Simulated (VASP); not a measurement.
# Ag3Pt4 in VASP: notebook, part 2 of 2

VASP 6.6.1. Earlier steps stand in the parts before.

## (4) Work function, PBE

INCAR

```
PREC = Accurate
ENCUT = 520
EDIFF = 1E-6
ISMEAR = -1
SIGMA = 0.05
LREAL = False
LASPH = True
NELM = 80
ALGO = Fast
ISIF = 2
LWAVE = False
LCHARG = False
LDIPOL = True
IDIPOL = 3
DIPOL = 0.5 0.5 0.500
GGA = PE
EFIELD = 0
LVHAR = True
LVACPOTAV = True
```

KPOINTS

```
Automatic mesh
0
Gamma
  11 11 1
```

POSCAR

```
Ag3Pt4
1.0
    2.7953457527      0.0000000000      0.0000000000
   -1.3976728764      2.4208404343      0.0000000000
    0.0000000000      0.0000000000     29.2394945589
Pt Ag
4 3
Direct
    0.3333333333      0.6666666667      0.2565023819
    0.0000000000      0.0000000000      0.4188341273
    0.6666666667      0.3333333333      0.5811658727
    0.3333333333      0.6666666667      0.7434976181
    0.6666666667      0.3333333333      0.3376682546
    0.3333333333      0.6666666667      0.5000000000
    0.0000000000      0.0000000000      0.6623317454
```

Potentials or basis: VASP PAW PBE potentials, release 64 (Pt, Ag).

Started as:

```bash
> cat potpaw_PBE.64/Pt/POTCAR potpaw_PBE.64/Ag/POTCAR > POTCAR
> mpirun -np 1 vasp_std > vasp.out
```

OUTCAR:

```text
PREC = Accurate
   ENCUT = 520
   EDIFF = 1E-6
   ISMEAR = -1
   LREAL = False
   LASPH = True
   NELM = 80
   ISIF = 2
   GGA = PE

 ion  position               nearest neighbor table
   1  0.333  0.667  0.257-   5 2.87   5 2.87   5 2.87
   2  0.000  0.000  0.419-   6 2.87   5 2.87   6 2.87   5 2.87   6 2.87   5 2.87
   3  0.667  0.333  0.581-   6 2.87   7 2.87   6 2.87   7 2.87   7 2.87   6 2.87
   4  0.333  0.667  0.743-   7 2.87   7 2.87   7 2.87
   5  0.667  0.333  0.338-   1 2.87   2 2.87   1 2.87   2 2.87   2 2.87   1 2.87
   6  0.333  0.667  0.500-   3 2.87   2 2.87   3 2.87   2 2.87   2 2.87   3 2.87
   7  0.000  0.000  0.662-   4 2.87   3 2.87   4 2.87   3 2.87   4 2.87   3 2.87

  LATTYP: Found a hexagonal cell.
 ALAT       =     2.7953457527
 C/A-ratio  =    10.4600636721

  Lattice vectors:

 A1 = (   2.7953457527,   0.0000000000,   0.0000000000)
 A2 = (  -1.3976728764,   2.4208404343,   0.0000000000)
 A3 = (   0.0000000000,   0.0000000000,  29.2394945589)

Analysis of symmetry for initial positions (statically):
=====================================================================
 Subroutine PRICEL returns:
 Original cell was already a primitive cell.

 Routine SETGRP: Setting up the symmetry group for a
 hexagonal supercell.
[... 185 lines left out ...]
      3      -4.5158      2.00000
      4      -4.3442      2.00000
      5      -3.5306      2.00000
      6      -3.3680      2.00000
[... 725 lines left out ...]
     42       8.6150      0.00000
     43       8.7817      0.00000

------------------------ aborting loop because EDIFF is reached ----------------------------------------

  FORCE on cell =-STRESS in cart. coord.  units (eV):
  Direction    XX          YY          ZZ          XY          YZ          ZX
  --------------------------------------------------------------------------------------
  -------------------------------------------------------------------------------------
  Total       -1.6576439     -1.6576439      1.6353549      0.0000000      0.0000000      0.0000000
  in kB      -13.4224026    -13.4224026     13.2419228      0.0000000      0.0000000      0.0000000
  external PRESSURE =      -4.5342942 kB  Pullay stress =       0.0000000 kB

 VOLUME and BASIS-vectors are now :
 -----------------------------------------------------------------------------
  energy-cutoff  :      520.00
  volume of cell :      197.87
      direct lattice vectors                 reciprocal lattice vectors
     2.795345753  0.000000000  0.000000000     0.357737500  0.206539842  0.000000000
    -1.397672876  2.420840434  0.000000000     0.000000000  0.413079683  0.000000000
     0.000000000  0.000000000 29.239494559     0.000000000  0.000000000  0.034200318

 POSITION                                       TOTAL-FORCE (eV/Angst)
 -----------------------------------------------------------------------------------
     -0.00000      1.61389      7.50000        -0.000000      0.000000     -0.081111
      0.00000      0.00000     12.24650        -0.000000      0.000000      0.036224
      1.39767      0.80695     16.99300         0.000000     -0.000000     -0.036224
     -0.00000      1.61389     21.73949         0.000000     -0.000000      0.081111
      1.39767      0.80695      9.87325         0.000000     -0.000000     -0.076973
     -0.00000      1.61389     14.61975         0.000000     -0.000000      0.000000
      0.00000      0.00000     19.36625        -0.000000     -0.000000      0.076973
 -----------------------------------------------------------------------------------
    total drift:                                0.000000     -0.000000     -0.000000

  FREE ENERGIE OF THE ION-ELECTRON SYSTEM (eV)
  ---------------------------------------------------
  free  energy   TOTEN  =       -31.8273636289 eV

  energy  without entropy=      -31.7744793010  energy(sigma->0) =      -31.80092146

 vacuum level on the upper side and lower side of the slab         8.576         8.576
```

stdout:

```text
POSCAR found type information on POSCAR PtAg
 POSCAR found :  2 types and       7 ions
 scaLAPACK will be used
 LDA part: xc-table for (Slater+PW92), standard interpolation
 POSCAR, INCAR and KPOINTS ok, starting setup
 FFT: planning ... GRIDC
 FFT: planning ... GRID_SOFT
 FFT: planning ... GRID
 WAVECAR not read
 entering main loop
 -----------------------------------------------------------------------------
|                                                                             |
|           W    W    AA    RRRRR   N    N  II  N    N   GGGG   !!!           |
|           W    W   A  A   R    R  NN   N  II  NN   N  G    G  !!!           |
|           W    W  A    A  R    R  N N  N  II  N N  N  G       !!!           |
|           W WW W  AAAAAA  RRRRR   N  N N  II  N  N N  G  GGG   !            |
|           WW  WW  A    A  R   R   N   NN  II  N   NN  G    G                |
|           W    W  A    A  R    R  N    N  II  N    N   GGGG   !!!           |
|                                                                             |
|     Did not find any points to average over, which means that no vacuum     |
|     field-free region was found. Please increase the size of  your cell     |
|     in the dimension of the dipole correction to obtain accurate            |
|     workfunction values.                                                    |
|                                                                             |
 -----------------------------------------------------------------------------
```

Wall time 3.1 min (1 thread of Intel Xeon 6975P-C (Granite Rapids), shared host); peak memory 0.42 GiB.

What came out:

| Property | Result |
| --- | --- |
| Free energy | -31.8274 eV |
| Largest force | 0.081 eV/Å |
| Band gap on the k mesh | none (metal or under the smearing width) |
| Work function of the upper face | 5.82 eV |
| Work function of the lower face | 5.82 eV |

Forces in eV/Å, atoms in the order of the input:
```
Pt   0.000  0.000 -0.081
Pt   0.000  0.000  0.036
Pt   0.000  0.000 -0.036
Pt   0.000  0.000  0.081
Ag   0.000  0.000 -0.077
Ag   0.000  0.000  0.000
Ag   0.000  0.000  0.077
```

Spin-orbit coupling is left out, which matters for the levels of Pt.
